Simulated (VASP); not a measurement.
# Sr2Mg (P-6m2) in VASP: a series of runs

Runs on Sr2Mg. Level: r2SCAN. Tasks: single point.

Everything below comes from runs of VASP 6.6.1. Logs are shortened: lines on timing, memory, paths and dates and some standing lists are left out, and cuts for length are marked.

## 1. The structure

The structure is hexagonal, space group P-6m2 (No. 187). Conventional cell: a = 4.257 Å, b = 4.257 Å, c = 17.376 Å, α = 90.00°, β = 90.00°, γ = 120.00°. Sr (site symmetry -6m2) has 12 Sr at 4.26 Å as nearest neighbours. Around Sr (site symmetry 3m) lie 3 Mg at 3.59 Å. Sr (site symmetry -6m2) is surrounded by 6 Mg at 3.58 Å. Around Mg (site symmetry 3m) lie 6 Sr at 3.58 to 3.59 Å.

The cell comes from a database or a generator and needn't be the stable form of this composition.

## 2. Single point, r2SCAN

File POSCAR:

```
Sr2Mg
1.0
    4.2572860000      0.0000000000      0.0000000000
   -2.1286430000      3.6869180000      0.0000000000
    0.0000000000      0.0000000000     17.3758290000
Sr Mg
4 2
Direct
    0.0000000000      0.0000000000      0.0000000000
    0.3333333333      0.6666666667      0.8000800000
    0.3333333333      0.6666666667      0.5000000000
    0.3333333333      0.6666666667      0.1999200000
    0.0000000000      0.0000000000      0.6495100000
    0.0000000000      0.0000000000      0.3504900000
```

File INCAR.step1:

```
PREC = Accurate ; ENCUT = 520
ISMEAR = 0 ; SIGMA = 0.2
LREAL = F ; LASPH = T
NELM = 80 ; NBANDS = 31
GGA = PE ; ALGO = Normal
EDIFF = 1E-4 ; LWAVE = T
LCHARG = F
```

File INCAR.step2:

```
PREC = Accurate ; ENCUT = 520
EDIFF = 1E-6 ; ISMEAR = 0
SIGMA = 0.2 ; LREAL = F
LASPH = T ; NELM = 80
ALGO = Normal ; ISIF = 2
LWAVE = F ; LCHARG = F
METAGGA = R2SCAN ; LMIXTAU = T
NBANDS = 31 ; ISTART = 1
```

File KPOINTS:

```
regular mesh
0
Gamma
  4 4 1
```

Potentials or basis: VASP PAW PBE potentials, release 64 (Sr_sv, Mg).

Started as:

```console
$ cat potpaw_PBE.64/Sr_sv/POTCAR potpaw_PBE.64/Mg/POTCAR > POTCAR
$ cp INCAR.step1 INCAR
$ mpirun -np 1 vasp_std > vasp.out
$ cp INCAR.step2 INCAR
$ mpirun -np 1 vasp_std > vasp.out
```

OUTCAR:

```text
PREC = Accurate
   ENCUT = 520
   EDIFF = 1E-6
   ISMEAR = 0
   LREAL = F
   LASPH = T
   NELM = 80
   ISIF = 2
   METAGGA = R2SCAN
   ISTART = 1

 ion  position               nearest neighbor table
   1  0.000  0.000  0.000-   2 4.26   4 4.26   2 4.26   4 4.26   2 4.26   4 4.26
   2  0.333  0.667  0.800-   5 3.59   5 3.59   5 3.59   1 4.26   1 4.26   1 4.26
   3  0.333  0.667  0.500-   5 3.58   6 3.58   5 3.58   6 3.58   5 3.58   6 3.58
   4  0.333  0.667  0.200-   6 3.59   6 3.59   6 3.59   1 4.26   1 4.26   1 4.26
   5  0.000  0.000  0.650-   3 3.58   3 3.58   3 3.58   2 3.59   2 3.59   2 3.59
   6  0.000  0.000  0.350-   3 3.58   3 3.58   3 3.58   4 3.59   4 3.59   4 3.59

  LATTYP: Found a hexagonal cell.
 ALAT       =     4.2572860000
 C/A-ratio  =     4.0814333357

  Lattice vectors:

 A1 = (   4.2572860000,   0.0000000000,   0.0000000000)
 A2 = (  -2.1286430000,   3.6869180000,   0.0000000000)
 A3 = (   0.0000000000,   0.0000000000,  17.3758290000)

Analysis of symmetry for initial positions (statically):
=====================================================================
 Subroutine PRICEL returns:
 Original cell was already a primitive cell.

 Routine SETGRP: Setting up the symmetry group for a
 hexagonal supercell.

 Subroutine GETGRP returns: Found 12 space group operations
 (whereof 12 operations were pure point group operations)
 out of a pool of 24 trial point group operations.

The static configuration has the point symmetry D_3h.

Analysis of symmetry for dynamics (positions and initial velocities):
=====================================================================
 Subroutine PRICEL returns:
 Original cell was already a primitive cell.

 Routine SETGRP: Setting up the symmetry group for a
 hexagonal supercell.

 Subroutine GETGRP returns: Found 12 space group operations
 (whereof 12 operations were pure point group operations)
 out of a pool of 24 trial point group operations.

The dynamic configuration has the point symmetry D_3h.

 Subroutine INISYM returns: Found 12 space group operations
 (whereof 12 operations are pure point group operations),
 and found     1 'primitive' translations

----------------------------------------------------------------------------------------

                                     Primitive cell

  volume of cell :     272.7356

  direct lattice vectors                    reciprocal lattice vectors
[... 76 lines left out ...]
   EDIFFG = 0.1E-04   stopping-criterion for IOM
   NSW    =      0    number of steps for IOM
   IBRION =     -1    ionic relax: 0-MD 1-quasi-New 2-CG
   NFREE  =      0    steps in history (QN), initial steepest desc. (CG)
   ISIF   =      2    stress and relaxation
   ISYM   =      2    0-nonsym 1-usesym 2-fastsym
   POTIM  = 0.5000    time-step for ionic-motion
   TEBEG  =    0.0;   TEEND  =   0.0 temperature during run
   PSTRESS=    0.0 pullay stress
   NELECT =      44.0000    total number of electrons
   NUPDOWN=      -1.0000    fix difference up-down
   EMIN   =  10.00;   EMAX   =-10.00  energy-range for DOS
   EFERMI =   0.00;   METHOD = LEGACY
   ISMEAR =     0;   SIGMA  =   0.20  broadening in eV -4-tet -1-fermi 0-gaus
   EFERMI_NEDOS =   21; number of points for ismear=-14 and -15
   IALGO  =     38    algorithm
   IMIX   =      4    mixing-type and parameters
     AMIX     =   0.40;   BMIX     =  1.00
     AMIX_MAG =   1.60;   BMIX_MAG =  1.00
  volume/ion in A,a.u.               =      45.46       306.75
  Fermi-wavevector in a.u.,A,eV,Ry     =   0.891207  1.684136 10.806419  0.794249
  Thomas-Fermi vector in A             =   2.012997
   LORBIT       =      0    0 simple, 1 ext, 2 COOP (PROOUT), +10 PAW based schemes
   METAGGA = R2SCAN    functional components
   LHFCALC =     F    Hartree Fock is set to
   AEXX    =    0.0000 exact exchange contribution
   IVDW    =     0    specifies the selected vdW correction
   LEPSILON=     F    determine dielectric tensor
   LRPA    =     F    only Hartree local field effects (RPA)
 non-spin polarized calculation
 Gauss-broadening in eV      SIGMA  =   0.20
  energy-cutoff  :      520.00
  volume of cell :      272.74
 maximum number of plane-waves:      7376
 NGX is ok and might be reduce to    32
   NGX = 15   NGY = 15   NGZ = 65

 number of electron      44.0000001 magnetization

 Free energy of the ion-electron system (eV)
  ---------------------------------------------------
  ext. energy  EPLUGINS =         0.00000000
  ---------------------------------------------------
  free energy    TOTEN  =       -68.00144034 eV

  energy without entropy =      -67.90026219  energy(sigma->0) =      -67.95085126

 E-fermi :   1.6113     XC(G=0):  -7.9262

 val. band max:        1.5882753183   @ k =   0.5000   0.0000   0.0000
 cond. band min:       1.7294943557   @ k =   0.5000   0.0000   0.0000
 fundamental gap:      0.1412190374
 Fermi energy:         1.6113410411

 k-point     1 :       0.0000    0.0000    0.0000
  band No.  band energies     occupation
      1     -36.3989      2.00000
      2     -36.2109      2.00000
      3     -36.2108      2.00000
      4     -36.0907      2.00000
      5     -17.7905      2.00000
      6     -17.6840      2.00000
[... 125 lines left out ...]
     30       3.0340      0.00000
     31       3.1968      0.00000

------------------------ aborting loop because EDIFF is reached ----------------------------------------

  FORCE on cell =-STRESS in cart. coord.  units (eV):
  Direction    XX          YY          ZZ          XY          YZ          ZX
  --------------------------------------------------------------------------------------
  -------------------------------------------------------------------------------------
  Total        0.7252805      0.7252805      0.3186120      0.0000000      0.0000000      0.0000000
  in kB        4.2606388      4.2606392      1.8716766      0.0000000      0.0000000      0.0000000
  external PRESSURE =       3.4643182 kB  Pullay stress =       0.0000000 kB

 VOLUME and BASIS-vectors are now :
 -----------------------------------------------------------------------------
  energy-cutoff  :      520.00
  volume of cell :      272.74
      direct lattice vectors                 reciprocal lattice vectors
     4.257286000  0.000000000  0.000000000     0.234891431  0.135614624  0.000000000
    -2.128643000  3.686918000  0.000000000     0.000000000  0.271229249  0.000000000
     0.000000000  0.000000000 17.375829000     0.000000000  0.000000000  0.057551211

 POSITION                                       TOTAL-FORCE (eV/Angst)
 -----------------------------------------------------------------------------------
      0.00000      0.00000      0.00000         0.000000     -0.000000      0.000000
     -0.00000      2.45795     13.90205        -0.000000      0.000000     -0.015394
     -0.00000      2.45795      8.68791        -0.000000     -0.000000      0.000000
     -0.00000      2.45795      3.47378        -0.000000      0.000000      0.015394
      0.00000      0.00000     11.28577         0.000000     -0.000000      0.018486
      0.00000      0.00000      6.09005         0.000000      0.000000     -0.018486
 -----------------------------------------------------------------------------------
    total drift:                                0.000001     -0.000000     -0.000000

  FREE ENERGIE OF THE ION-ELECTRON SYSTEM (eV)
  ---------------------------------------------------
  free  energy   TOTEN  =       -68.0014403378 eV

  energy  without entropy=      -67.9002621922  energy(sigma->0) =      -67.95085126
```

OUTCAR.step1:

```text
PREC = Accurate
   ENCUT = 520
   ISMEAR = 0
   LREAL = F
[... 352 lines left out ...]
     -0.00000      2.45795      8.68791         0.000000     -0.000000      0.000000
     -0.00000      2.45795      3.47378        -0.000000      0.000000     -0.004410
      0.00000      0.00000     11.28577        -0.000000      0.000000      0.020306
      0.00000      0.00000      6.09005        -0.000000      0.000000     -0.020306
 -----------------------------------------------------------------------------------
    total drift:                                0.000001     -0.000000     -0.000000

  FREE ENERGIE OF THE ION-ELECTRON SYSTEM (eV)
  ---------------------------------------------------
  free  energy   TOTEN  =        -9.0391204303 eV

  energy  without entropy=       -8.9261858952  energy(sigma->0) =       -8.98265316
```

Wall time 2.2 min (1 thread of AMD EPYC 9R45 (Zen 5), shared host); peak memory 0.36 GiB.

What came out:

- Free energy: -68.0014 eV
- Pressure: 0.3 GPa
- Largest force: 0.018 eV/Å
- Band gap on the k mesh: none (metal or under the smearing width)

Forces on the atoms (eV/Å):
```
Sr   0.000  0.000  0.000
Sr   0.000  0.000 -0.015
Sr   0.000  0.000  0.000
Sr   0.000  0.000  0.015
Mg   0.000  0.000  0.018
Mg   0.000  0.000 -0.018
```

Caveat: the k mesh is coarse (spacing up to 0.43 Å⁻¹), so the values aren't converged; the PAW data sets were made with another functional, which shifts forces and pressure a little.

## 3. Single point, r2SCAN

POSCAR is that of step 2.

File INCAR.step1:

```
PREC = Accurate
ENCUT = 520
ISMEAR = 0
SIGMA = 0.2
LREAL = F
LASPH = T
NELM = 80
NBANDS = 31
GGA = PE
ALGO = Normal
EDIFF = 1E-4
LWAVE = T
LCHARG = F
```

File INCAR.step2:

```
PREC = Accurate
ENCUT = 520
EDIFF = 1E-7
ISMEAR = 0
SIGMA = 0.2
LREAL = F
LASPH = T
NELM = 80
ALGO = Normal
ISIF = 2
LWAVE = F
LCHARG = T
METAGGA = R2SCAN
LMIXTAU = T
LELF = T
LVHAR = T
NBANDS = 31
ISTART = 1
```

File KPOINTS:

```
regular mesh
0
Gamma
  5 5 1
```

Potentials or basis: VASP PAW PBE potentials, release 64 (Sr_sv, Mg).

Started as:

```console
$ cat potpaw_PBE.64/Sr_sv/POTCAR potpaw_PBE.64/Mg/POTCAR > POTCAR
$ cp INCAR.step1 INCAR
$ mpirun -np 1 vasp_std > vasp.out
$ cp INCAR.step2 INCAR
$ mpirun -np 1 vasp_std > vasp.out
```

OUTCAR:

```text
PREC = Accurate
   ENCUT = 520
   EDIFF = 1E-7
   ISMEAR = 0
   LREAL = F
   LASPH = T
   NELM = 80
   ISIF = 2
   METAGGA = R2SCAN
   ISTART = 1

 ion  position               nearest neighbor table
   1  0.000  0.000  0.000-   2 4.26   4 4.26   2 4.26   4 4.26   2 4.26   4 4.26
   2  0.333  0.667  0.800-   5 3.59   5 3.59   5 3.59   1 4.26   1 4.26   1 4.26
   3  0.333  0.667  0.500-   5 3.58   6 3.58   5 3.58   6 3.58   5 3.58   6 3.58
   4  0.333  0.667  0.200-   6 3.59   6 3.59   6 3.59   1 4.26   1 4.26   1 4.26
   5  0.000  0.000  0.650-   3 3.58   3 3.58   3 3.58   2 3.59   2 3.59   2 3.59
   6  0.000  0.000  0.350-   3 3.58   3 3.58   3 3.58   4 3.59   4 3.59   4 3.59

  LATTYP: Found a hexagonal cell.
 ALAT       =     4.2572860000
 C/A-ratio  =     4.0814333357

  Lattice vectors:

 A1 = (   4.2572860000,   0.0000000000,   0.0000000000)
 A2 = (  -2.1286430000,   3.6869180000,   0.0000000000)
 A3 = (   0.0000000000,   0.0000000000,  17.3758290000)

Analysis of symmetry for initial positions (statically):
=====================================================================
 Subroutine PRICEL returns:
 Original cell was already a primitive cell.

 Routine SETGRP: Setting up the symmetry group for a
 hexagonal supercell.

 Subroutine GETGRP returns: Found 12 space group operations
 (whereof 12 operations were pure point group operations)
 out of a pool of 24 trial point group operations.

The static configuration has the point symmetry D_3h.

Analysis of symmetry for dynamics (positions and initial velocities):
=====================================================================
 Subroutine PRICEL returns:
 Original cell was already a primitive cell.

 Routine SETGRP: Setting up the symmetry group for a
 hexagonal supercell.

 Subroutine GETGRP returns: Found 12 space group operations
 (whereof 12 operations were pure point group operations)
 out of a pool of 24 trial point group operations.

[... 110 lines left out ...]
  Fermi-wavevector in a.u.,A,eV,Ry     =   0.891207  1.684136 10.806419  0.794249
  Thomas-Fermi vector in A             =   2.012997
   LORBIT       =      0    0 simple, 1 ext, 2 COOP (PROOUT), +10 PAW based schemes
   METAGGA = R2SCAN    functional components
   LHFCALC =     F    Hartree Fock is set to
   AEXX    =    0.0000 exact exchange contribution
   IVDW    =     0    specifies the selected vdW correction
   LEPSILON=     F    determine dielectric tensor
   LRPA    =     F    only Hartree local field effects (RPA)
 non-spin polarized calculation
 Gauss-broadening in eV      SIGMA  =   0.20
  energy-cutoff  :      520.00
  volume of cell :      272.74
 maximum number of plane-waves:      7358
 NGX is ok and might be reduce to    32
   NGX = 15   NGY = 15   NGZ = 65

 number of electron      44.0000001 magnetization

 Free energy of the ion-electron system (eV)
  ---------------------------------------------------
  ext. energy  EPLUGINS =         0.00000000
  ---------------------------------------------------
  free energy    TOTEN  =       -68.09202666 eV

  energy without entropy =      -67.96727317  energy(sigma->0) =      -68.02964991

 E-fermi :   1.6674     XC(G=0):  -7.9376

 val. band max:        1.5280746869   @ k =   0.4000  -0.0000   0.0000
 cond. band min:       1.7182718803   @ k =   0.2000   0.0000   0.0000
 fundamental gap:      0.1901971935
 Fermi energy:         1.6674043201

 k-point     1 :       0.0000    0.0000    0.0000
  band No.  band energies     occupation
      1     -36.3280      2.00000
      2     -36.2479      2.00000
      3     -36.2475      2.00000
      4     -36.1325      2.00000
      5     -17.7546      2.00000
      6     -17.6390      2.00000
[... 159 lines left out ...]
     30       2.8712      0.00000
     31       3.1739      0.00000

------------------------ aborting loop because EDIFF is reached ----------------------------------------

  FORCE on cell =-STRESS in cart. coord.  units (eV):
  Direction    XX          YY          ZZ          XY          YZ          ZX
  --------------------------------------------------------------------------------------
  -------------------------------------------------------------------------------------
  Total        0.5266225      0.5266225      0.8689723      0.0000000      0.0000000      0.0000000
  in kB        3.0936284      3.0936286      5.1047524      0.0000000      0.0000000      0.0000000
  external PRESSURE =       3.7640031 kB  Pullay stress =       0.0000000 kB

 VOLUME and BASIS-vectors are now :
 -----------------------------------------------------------------------------
  energy-cutoff  :      520.00
  volume of cell :      272.74
      direct lattice vectors                 reciprocal lattice vectors
     4.257286000  0.000000000  0.000000000     0.234891431  0.135614624  0.000000000
    -2.128643000  3.686918000  0.000000000     0.000000000  0.271229249  0.000000000
     0.000000000  0.000000000 17.375829000     0.000000000  0.000000000  0.057551211

 POSITION                                       TOTAL-FORCE (eV/Angst)
 -----------------------------------------------------------------------------------
      0.00000      0.00000      0.00000         0.000000      0.000000      0.000000
     -0.00000      2.45795     13.90205        -0.000000      0.000000      0.065062
     -0.00000      2.45795      8.68791         0.000000     -0.000000      0.000000
     -0.00000      2.45795      3.47378        -0.000000      0.000000     -0.065062
      0.00000      0.00000     11.28577         0.000000     -0.000000      0.009059
      0.00000      0.00000      6.09005         0.000000     -0.000000     -0.009059
 -----------------------------------------------------------------------------------
    total drift:                                0.000002     -0.000001     -0.000000

  FREE ENERGIE OF THE ION-ELECTRON SYSTEM (eV)
  ---------------------------------------------------
  free  energy   TOTEN  =       -68.0920266584 eV

  energy  without entropy=      -67.9672731713  energy(sigma->0) =      -68.02964991
```

OSZICAR.step1:

```text
N       E                     dE             d eps       ncg     rms          rms(c)
DAV:   1     0.284917368874E+03    0.28492E+03   -0.18831E+04   310   0.118E+03
DAV:   2     0.169581356921E+02   -0.26796E+03   -0.26256E+03   353   0.272E+02
DAV:   3    -0.748743382967E+01   -0.24446E+02   -0.24059E+02   470   0.595E+01
DAV:   4    -0.909980469068E+01   -0.16124E+01   -0.16005E+01   469   0.144E+01
DAV:   5    -0.916174907722E+01   -0.61944E-01   -0.61931E-01   469   0.253E+00    0.261E+01
DAV:   6    -0.912440171841E+01    0.37347E-01   -0.12139E-01   381   0.183E+00    0.144E+01
DAV:   7    -0.913247070074E+01   -0.80690E-02   -0.15903E-01   420   0.211E+00    0.186E+00
DAV:   8    -0.912297842380E+01    0.94923E-02   -0.59899E-02   468   0.513E-01    0.664E-01
DAV:   9    -0.912159693429E+01    0.13815E-02   -0.12652E-02   398   0.314E-01    0.302E-01
DAV:  10    -0.912136250005E+01    0.23443E-03   -0.41837E-03   476   0.164E-01    0.152E-01
DAV:  11    -0.912133419905E+01    0.28301E-04   -0.65332E-04   341   0.653E-02
   1 F= -.91213342E+01 E0= -.90520794E+01  d E =-.138510E+00
```

Run time: 3.2 min. Hardware: 1 thread of AMD EPYC 9R45 (Zen 5), shared host; peak memory 0.36 GiB.

What came out:

| Property | Result |
| --- | --- |
| Free energy | -68.0920 eV |
| Pressure | 0.4 GPa |
| Largest force | 0.065 eV/Å |
| Band gap on the k mesh | none (metal or under the smearing width) |

Forces on the atoms (eV/Å):
```
Sr   0.000  0.000  0.000
Sr   0.000  0.000  0.065
Sr   0.000  0.000  0.000
Sr   0.000  0.000 -0.065
Mg   0.000  0.000  0.009
Mg   0.000  0.000 -0.009
```

Caveat: the k mesh is coarse (spacing up to 0.36 Å⁻¹), so the values aren't converged; the PAW data sets were made with another functional, which shifts forces and pressure a little.
